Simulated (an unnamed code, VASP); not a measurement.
## Cross-check of MoPO5 between VASP and the unnamed code

Wanted: the spread between two codes on one cell, functional and k mesh.

Main program and level: unnamed code; plane waves, with VASP 6.6.1 beside it; single point at PBE, DFT+U.

## (1) Starting point

The structure is tetragonal, space group P4/n (No. 85). Conventional cell: a = 6.206 Å, b = 6.206 Å, c = 4.214 Å, α = 90.00°, β = 90.00°, γ = 90.00°. Nearest to Mo lie 5 O at 1.68 to 1.98 Å. Nearest to P lie 4 O at 1.53 Å. Nearest to O lie 1 P at 1.53 Å and 1 Mo at 1.98 Å. Nearest to O lie 1 Mo at 1.68 Å. Farther neighbours and most contacts between anions are not listed.

As a file:

```cif
data_structure
_symmetry_space_group_name_H-M 'P 1'
_symmetry_Int_Tables_number 1
_cell_length_a 6.2061
_cell_length_b 6.2061
_cell_length_c 4.2142
_cell_angle_alpha 90.000
_cell_angle_beta 90.000
_cell_angle_gamma 90.000
_cell_volume 162.31
loop_
_atom_site_label
_atom_site_type_symbol
_atom_site_fract_x
_atom_site_fract_y
_atom_site_fract_z
_atom_site_occupancy
Mo1 Mo 0.00000 0.50000 0.80537 1
Mo2 Mo 0.50000 0.00000 0.19463 1
P3 P 0.50000 0.50000 0.50000 1
P4 P 0.00000 0.00000 0.50000 1
O5 O 0.69291 0.55586 0.70942 1
O6 O 0.05586 0.80709 0.70942 1
O7 O 0.94414 0.19291 0.70942 1
O8 O 0.30709 0.44414 0.70942 1
O9 O 0.50000 0.00000 0.79686 1
O10 O 0.00000 0.50000 0.20314 1
O11 O 0.19291 0.05586 0.29058 1
O12 O 0.55586 0.30709 0.29058 1
O13 O 0.44414 0.69291 0.29058 1
O14 O 0.80709 0.94414 0.29058 1
```

## (2) VASP: single point, PBE, DFT+U

A single point gives forces, pressure and levels at one fixed geometry, so differences don't come from the geometry; what else differs is listed under the comparison.

Lines of VASP's logs that name or quote its potential files are left out.

File INCAR:

```
SYSTEM = MoPO5
PREC = Normal
ENCUT = 480
EDIFF = 1E-06
NELM = 150
ISMEAR = -1
SIGMA = 0.1
LREAL = .FALSE.
ALGO = Normal
GGA = PE
NBANDS = 61
ISPIN = 2
MAGMOM = 2 2 0 0 0 0 0 0 0 0 0 0 0 0
LDAU = .TRUE.
LDAUTYPE = 2
LDAUL = 2 -1 -1
LDAUU = 2 0 0
LDAUJ = 0 0 0
LDAUPRINT = 1
LASPH = .TRUE.
LMAXMIX = 4
LORBIT = 11
LWAVE = .FALSE.
LCHARG = .TRUE.
KPAR = 4
AMIX = 0.2
BMIX = 1E-04
AMIX_MAG = 0.8
BMIX_MAG = 1E-04
```

File POSCAR:

```
MoPO5
1.0
    6.2061305200      0.0000000000      0.0000000000
    0.0000000000      6.2061305200      0.0000000000
    0.0000000000      0.0000000000      4.2141989400
Mo P O
2 2 10
Direct
    0.0000000000      0.5000000000      0.8053726400
    0.5000000000      0.0000000000      0.1946273600
    0.5000000000      0.5000000000      0.5000000000
    0.0000000000      0.0000000000      0.5000000000
    0.6929131800      0.5558623400      0.7094239900
    0.0558623400      0.8070868200      0.7094239900
    0.9441376600      0.1929131800      0.7094239900
    0.3070868200      0.4441376600      0.7094239900
    0.5000000000      0.0000000000      0.7968613400
    0.0000000000      0.5000000000      0.2031386600
    0.1929131800      0.0558623400      0.2905760100
    0.5558623400      0.3070868200      0.2905760100
    0.4441376600      0.6929131800      0.2905760100
    0.8070868200      0.9441376600      0.2905760100
```

File KPOINTS:

```
Automatic mesh
0
Gamma
6 6 6
0 0 0
```

The projector-augmented-wave data sets are Mo_sv, P and O (PBE family, release 64).

On the command line:

```sh
$ mpirun -np 4 vasp_std
```

Numbers of over 12 decimals in the logs are rounded to 6 here.

Log:

```text
[banner, memory and clock lines left out]
running    4 mpi-ranks, on    1 nodes
 distrk:  each k-point on    1 cores,    4 groups
 distr:  one band on    1 cores,    1 groups

 POSCAR found type information on POSCAR MoP O
 POSCAR found :  3 types and      14 ions
 LDA part: xc-table for (Slater+PW92), standard interpolation
 POSCAR, INCAR and KPOINTS ok, starting setup
 FFT: planning ... GRIDC
 FFT: planning ... GRID_SOFT
 FFT: planning ... GRID
 WAVECAR not read
 entering main loop
       N       E                     dE             d eps       ncg     rms          rms(c)
DAV:   1     0.796483126892E+03    0.79648E+03   -0.56144E+04 11376   0.149E+03
DAV:   2    -0.805278437078E+02   -0.87701E+03   -0.85202E+03 12809   0.402E+02
DAV:   3    -0.126611497577E+03   -0.46084E+02   -0.45693E+02 12543   0.961E+01
DAV:   4    -0.127300973859E+03   -0.68948E+00   -0.68672E+00 12936   0.120E+01
DAV:   5    -0.127315761353E+03   -0.14787E-01   -0.14776E-01 12371   0.162E+00    0.800E+01
DAV:   6    -0.109298459598E+03    0.18017E+02   -0.30910E+01 12039   0.288E+01    0.443E+01
DAV:   7    -0.106796046760E+03    0.25024E+01   -0.15873E+01 11937   0.195E+01    0.219E+01
DAV:   8    -0.106717133534E+03    0.78913E-01   -0.18368E+00 11803   0.745E+00    0.146E+01
DAV:   9    -0.106900627653E+03   -0.18349E+00   -0.70008E-01 11668   0.562E+00    0.600E+00
DAV:  10    -0.106638296524E+03    0.26233E+00   -0.54482E-01 11611   0.458E+00    0.200E+00
DAV:  11    -0.106632247056E+03    0.60495E-02   -0.10276E-01 11664   0.169E+00    0.817E-01
DAV:  12    -0.106632324831E+03   -0.77774E-04   -0.81249E-03 11712   0.462E-01    0.452E-01
DAV:  13    -0.106631675162E+03    0.64967E-03   -0.29220E-03 12280   0.340E-01    0.211E-01
DAV:  14    -0.106631680924E+03   -0.57614E-05   -0.11830E-03 12348   0.144E-01    0.768E-02
DAV:  15    -0.106631632314E+03    0.48610E-04   -0.19576E-04 12096   0.925E-02    0.354E-02
DAV:  16    -0.106631636597E+03   -0.42832E-05   -0.20162E-05 11908   0.207E-02    0.209E-02
DAV:  17    -0.106631636195E+03    0.40215E-06   -0.84612E-06 10928   0.139E-02
   1 F= -.10663164E+03 E0= -.10663143E+03  d E =-.421506E-03  mag=     2.0000
```

Hardware: 4 MPI ranks of AMD EPYC 7R43 (Zen 3), shared host.

Parts of OUTCAR (step 2):

```text
ion  position               nearest neighbor table
   1  0.000  0.500  0.805-  10 1.68   6 1.98   7 1.98   8 1.98   5 1.98  10 2.54
   2  0.500  0.000  0.195-   9 1.68  11 1.98  12 1.98  13 1.98  14 1.98   9 2.54
   3  0.500  0.500  0.500-   5 1.53   8 1.53  12 1.53  13 1.53
   4  0.000  0.000  0.500-   6 1.53   7 1.53  11 1.53  14 1.53
   5  0.693  0.556  0.709-   3 1.53   1 1.98
   6  0.056  0.807  0.709-   4 1.53   1 1.98
   7  0.944  0.193  0.709-   4 1.53   1 1.98
   8  0.307  0.444  0.709-   3 1.53   1 1.98
   9  0.500  0.000  0.797-   2 1.68   2 2.54
  10  0.000  0.500  0.203-   1 1.68   1 2.54
  11  0.193  0.056  0.291-   4 1.53   2 1.98
  12  0.556  0.307  0.291-   3 1.53   2 1.98
  13  0.444  0.693  0.291-   3 1.53   2 1.98
  14  0.807  0.944  0.291-   4 1.53   2 1.98

  LATTYP: Found a simple tetragonal cell.
 ALAT       =     6.2061305200
 C/A-ratio  =     0.6790380780

 Subroutine GETGRP returns: Found  8 space group operations
 (whereof  4 operations were pure point group operations)

The static configuration has the point symmetry S_4 .
 The point group associated with its full space group is C_4h.

 Found     44 irreducible k-points:

   k-points           NKPTS =     44   k-points in BZ     NKDIM =     44   number of bands    NBANDS=     61

   dimension x,y,z NGX =    36 NGY =   36 NGZ =   24
   dimension x,y,z NGXF=    72 NGYF=   72 NGZF=   48

   ENCUT  =  480.0 eV  35.28 Ry    5.94 a.u.  11.09 11.09  7.53*2*pi/ulx,y,z

   NELECT =      98.0000    total number of electrons

 k-points in reciprocal lattice and weights: Automatic mesh
   0.00000000  0.00000000  0.00000000       0.005
   0.16666667  0.00000000  0.00000000       0.019
   0.33333333  0.00000000  0.00000000       0.019
   0.50000000  0.00000000  0.00000000       0.009
   0.16666667  0.16666667  0.00000000       0.019
   0.33333333  0.16666667  0.00000000       0.019
  -0.33333333  0.16666667  0.00000000       0.019
   0.50000000  0.16666667  0.00000000       0.019
   0.33333333  0.33333333  0.00000000       0.019
[...]
0.50000000  0.33333333  0.50000000       0.019
   0.50000000  0.50000000  0.50000000       0.005

atom =   1  type =  1  l = 2

 onsite density matrix

spin component  1

  0.8558 -0.0000  0.0000 -0.0000  0.1595
 -0.0000  0.3235  0.0000 -0.0000 -0.0000
  0.0000  0.0000  0.4798  0.0000 -0.0000
 -0.0000 -0.0000  0.0000  0.3235 -0.0000
  0.1595 -0.0000 -0.0000 -0.0000  0.3695

spin component  2

  0.1484 -0.0000  0.0000  0.0000 -0.0358
 -0.0000  0.2876 -0.0000 -0.0000  0.0000
  0.0000 -0.0000  0.4581  0.0000  0.0000
  0.0000 -0.0000  0.0000  0.2876 -0.0000
 -0.0358  0.0000  0.0000 -0.0000  0.3014

 occupancies and eigenvectors

  o =  0.1404  v =  0.0000  0.0000  0.0000  0.0000  0.0000 -0.9761  0.0000  0.0000  0.0000 -0.2173      0.0000  0.0000  0.0000  0.0000  0.0000  0.0000  0.0000  0.0000  0.0000  0.0000
  o =  0.2876  v =  0.0000  0.0000  0.0000  0.0000  0.0000  0.0000 -0.0000  0.0000  1.0000  0.0000      0.0000  0.0000  0.0000  0.0000  0.0000  0.0000  0.0000  0.0000  0.0000  0.0000
  o =  0.2876  v =  0.0000  0.0000  0.0000  0.0000  0.0000  0.0000 -1.0000 -0.0000 -0.0000  0.0000      0.0000  0.0000  0.0000  0.0000  0.0000  0.0000  0.0000  0.0000  0.0000  0.0000
[...]
o =  0.9035  v = -0.9582  0.0000  0.0000 -0.0000 -0.2862  0.0000  0.0000  0.0000  0.0000  0.0000      0.0000  0.0000  0.0000  0.0000  0.0000  0.0000  0.0000  0.0000  0.0000  0.0000

 average (electrostatic) potential at core
       1 -78.9576       2 -78.9576       3 -86.0365       4 -86.0365       5 -71.1876
       6 -71.1876       7 -71.1876       8 -71.1876       9 -71.8768      10 -71.8768
      11 -71.1876      12 -71.1876      13 -71.1876      14 -71.1876

 E-fermi :   5.3780

 spin component 1
 k-point     1 :       0.0000    0.0000    0.0000
  band No.  band energies     occupation
    ...
     46       2.0012      1.00000
     47       2.0012      1.00000
     48       2.5409      1.00000
     49       4.0952      1.00000
     50       4.5041      0.99984
     51       6.5267      0.00001
     52       6.5267      0.00001
     53       6.5545      0.00001
     54       6.5545      0.00001
     55       7.1162      0.00000
    ...

 k-point     2 :       0.1667    0.0000    0.0000
  band No.  band energies     occupation
    ...
     46       1.9645      1.00000
     47       2.0210      1.00000
     48       2.5358      1.00000
     49       4.1335      1.00000
     50       4.5189      0.99981
     51       6.4204      0.00003
     52       6.4385      0.00002
     53       6.5265      0.00001
     54       6.5489      0.00001
     55       7.1772      0.00000
    ...

 k-point     3 :       0.3333    0.0000    0.0000
  band No.  band energies     occupation
    ...
     46       1.9252      1.00000
     47       2.1062      1.00000
     48       2.4737      1.00000
     49       4.2546      0.99999
     50       4.5141      0.99982
     51       6.2096      0.00024
     52       6.2178      0.00023
     53       6.5284      0.00001
     54       6.5398      0.00001
     55       7.3100      0.00000
    ...

 k-point     4 :       0.5000    0.0000    0.0000
  band No.  band energies     occupation
    ...
     46       1.9121      1.00000
     47       2.3022      1.00000
     48       2.3022      1.00000
     49       4.4162      0.99993
     50       4.4162      0.99993
     51       6.1067      0.00068
     52       6.1067      0.00068
     53       6.5332      0.00001
     54       6.5332      0.00001
     55       7.4419      0.00000
    ...

 k-point     5 :       0.1667    0.1667    0.0000
  band No.  band energies     occupation
    ...
     46       1.9687      1.00000
     47       2.0155      1.00000
     48       2.5342      1.00000
     49       4.1490      1.00000
     50       4.5175      0.99982
     51       6.4185      0.00003
     52       6.4288      0.00003
     53       6.4339      0.00003
     54       6.4420      0.00002
     55       7.2270      0.00000
    ...

 k-point     6 :       0.3333    0.1667    0.0000
  band No.  band energies     occupation
    ...
     46       1.9707      1.00000
     47       2.1215      1.00000
     48       2.4753      1.00000
     49       4.2230      0.99999
     50       4.4895      0.99986
     51       6.2117      0.00024
     52       6.2286      0.00020
     53       6.4225      0.00003
     54       6.4448      0.00002
     55       7.3476      0.00000
    ...

  Total        7.0227249      7.0227249      9.2641738      0.0000023      0.0000000      0.0000000
  in kB       69.3201344     69.3201344     91.4450987      0.0000230      0.0000000      0.0000000
  external PRESSURE =      76.6951225 kB  Pullay stress =       0.0000000 kB

  energy-cutoff  :      480.00
  volume of cell :      162.31
      direct lattice vectors                 reciprocal lattice vectors
     6.206130520  0.000000000  0.000000000     0.161130997  0.000000000  0.000000000
     0.000000000  6.206130520  0.000000000     0.000000000  0.161130997  0.000000000
     0.000000000  0.000000000  4.214198940     0.000000000  0.000000000  0.237293022

 POSITION                                       TOTAL-FORCE (eV/Angst)
 -----------------------------------------------------------------------------------
      0.00000      3.10307      3.39400        -0.000000      0.000000     -0.908755
      3.10307      0.00000      0.82020        -0.000000      0.000000      0.908755
      3.10307      3.10307      2.10710        -0.000000      0.000000      0.000000
      0.00000      0.00000      2.10710        -0.000000      0.000000      0.000000
      4.30031      3.44975      2.98965         0.233110      0.181393      0.319995
      0.34669      5.00889      2.98965         0.181393     -0.233110      0.319995
      5.85944      1.19724      2.98965        -0.181393      0.233110      0.319995
      1.90582      2.75638      2.98965        -0.233110     -0.181393      0.319995
      3.10307      0.00000      3.35813        -0.000000      0.000000     -1.027856
      0.00000      3.10307      0.85607        -0.000000      0.000000      1.027856
      1.19724      0.34669      1.22455         0.233110      0.181393     -0.319995
      3.44975      1.90582      1.22455         0.181393     -0.233110     -0.319995
      2.75638      4.30031      1.22455        -0.181393      0.233110     -0.319995
      5.00889      5.85944      1.22455        -0.233110     -0.181393     -0.319995
 -----------------------------------------------------------------------------------
    total drift:                                0.000000      0.000000      0.000000

  FREE ENERGIE OF THE ION-ELECTRON SYSTEM (eV)
  ---------------------------------------------------
  free  energy   TOTEN  =      -106.6316361947 eV

  energy  without entropy=     -106.6312146887  energy(sigma->0) =     -106.63142544

 total charge
# of ion       s       p       d       tot
------------------------------------------
    1        2.353   6.295   3.773  12.420
    2        2.353   6.295   3.773  12.420
    3        0.906   1.531   0.000   2.437
    4        0.906   1.531   0.000   2.437
    5        1.567   3.634   0.000   5.201
    6        1.567   3.634   0.000   5.201
    7        1.567   3.634   0.000   5.201
    8        1.567   3.634   0.000   5.201
    9        1.607   3.429   0.000   5.036
   10        1.607   3.429   0.000   5.036
   11        1.567   3.634   0.000   5.201
   12        1.567   3.634   0.000   5.201
   13        1.567   3.634   0.000   5.201
   14        1.567   3.634   0.000   5.201
--------------------------------------------------
tot         22.266  51.580   7.545  81.391

 magnetization (x)
# of ion       s       p       d       tot
------------------------------------------
    1        0.006   0.007   0.866   0.879
    2        0.006   0.007   0.866   0.879
    3        0.003   0.007   0.000   0.010
    4        0.003   0.007   0.000   0.010
    5        0.001   0.021   0.000   0.021
    6        0.001   0.021   0.000   0.021
    7        0.001   0.021   0.000   0.021
    8        0.001   0.021   0.000   0.021
    9       -0.001  -0.050   0.000  -0.051
   10       -0.001  -0.050   0.000  -0.051
   11        0.001   0.021   0.000   0.021
   12        0.001   0.021   0.000   0.021
   13        0.001   0.021   0.000   0.021
   14        0.001   0.021   0.000   0.021
--------------------------------------------------
tot          0.022   0.092   1.731   1.845

[... 6 further parts left out ...]
```

The magnetic state follows from one typed start and may not be the lowest.

(Continued in part 2 of 2.)

[Lines on the potential files, build, host, timing and source positions are cut from VASP's logs without a mark.]

[Logs are printed without paths, hosts, clocks, repeated set-up lines and the standing remarks that a program may print on its own settings, such as how far it seeks lower states.]

[Hosts, paths, dates, database ids (printed as entryN), source tags and the programs' standing remarks are cut or masked in the printed files.]
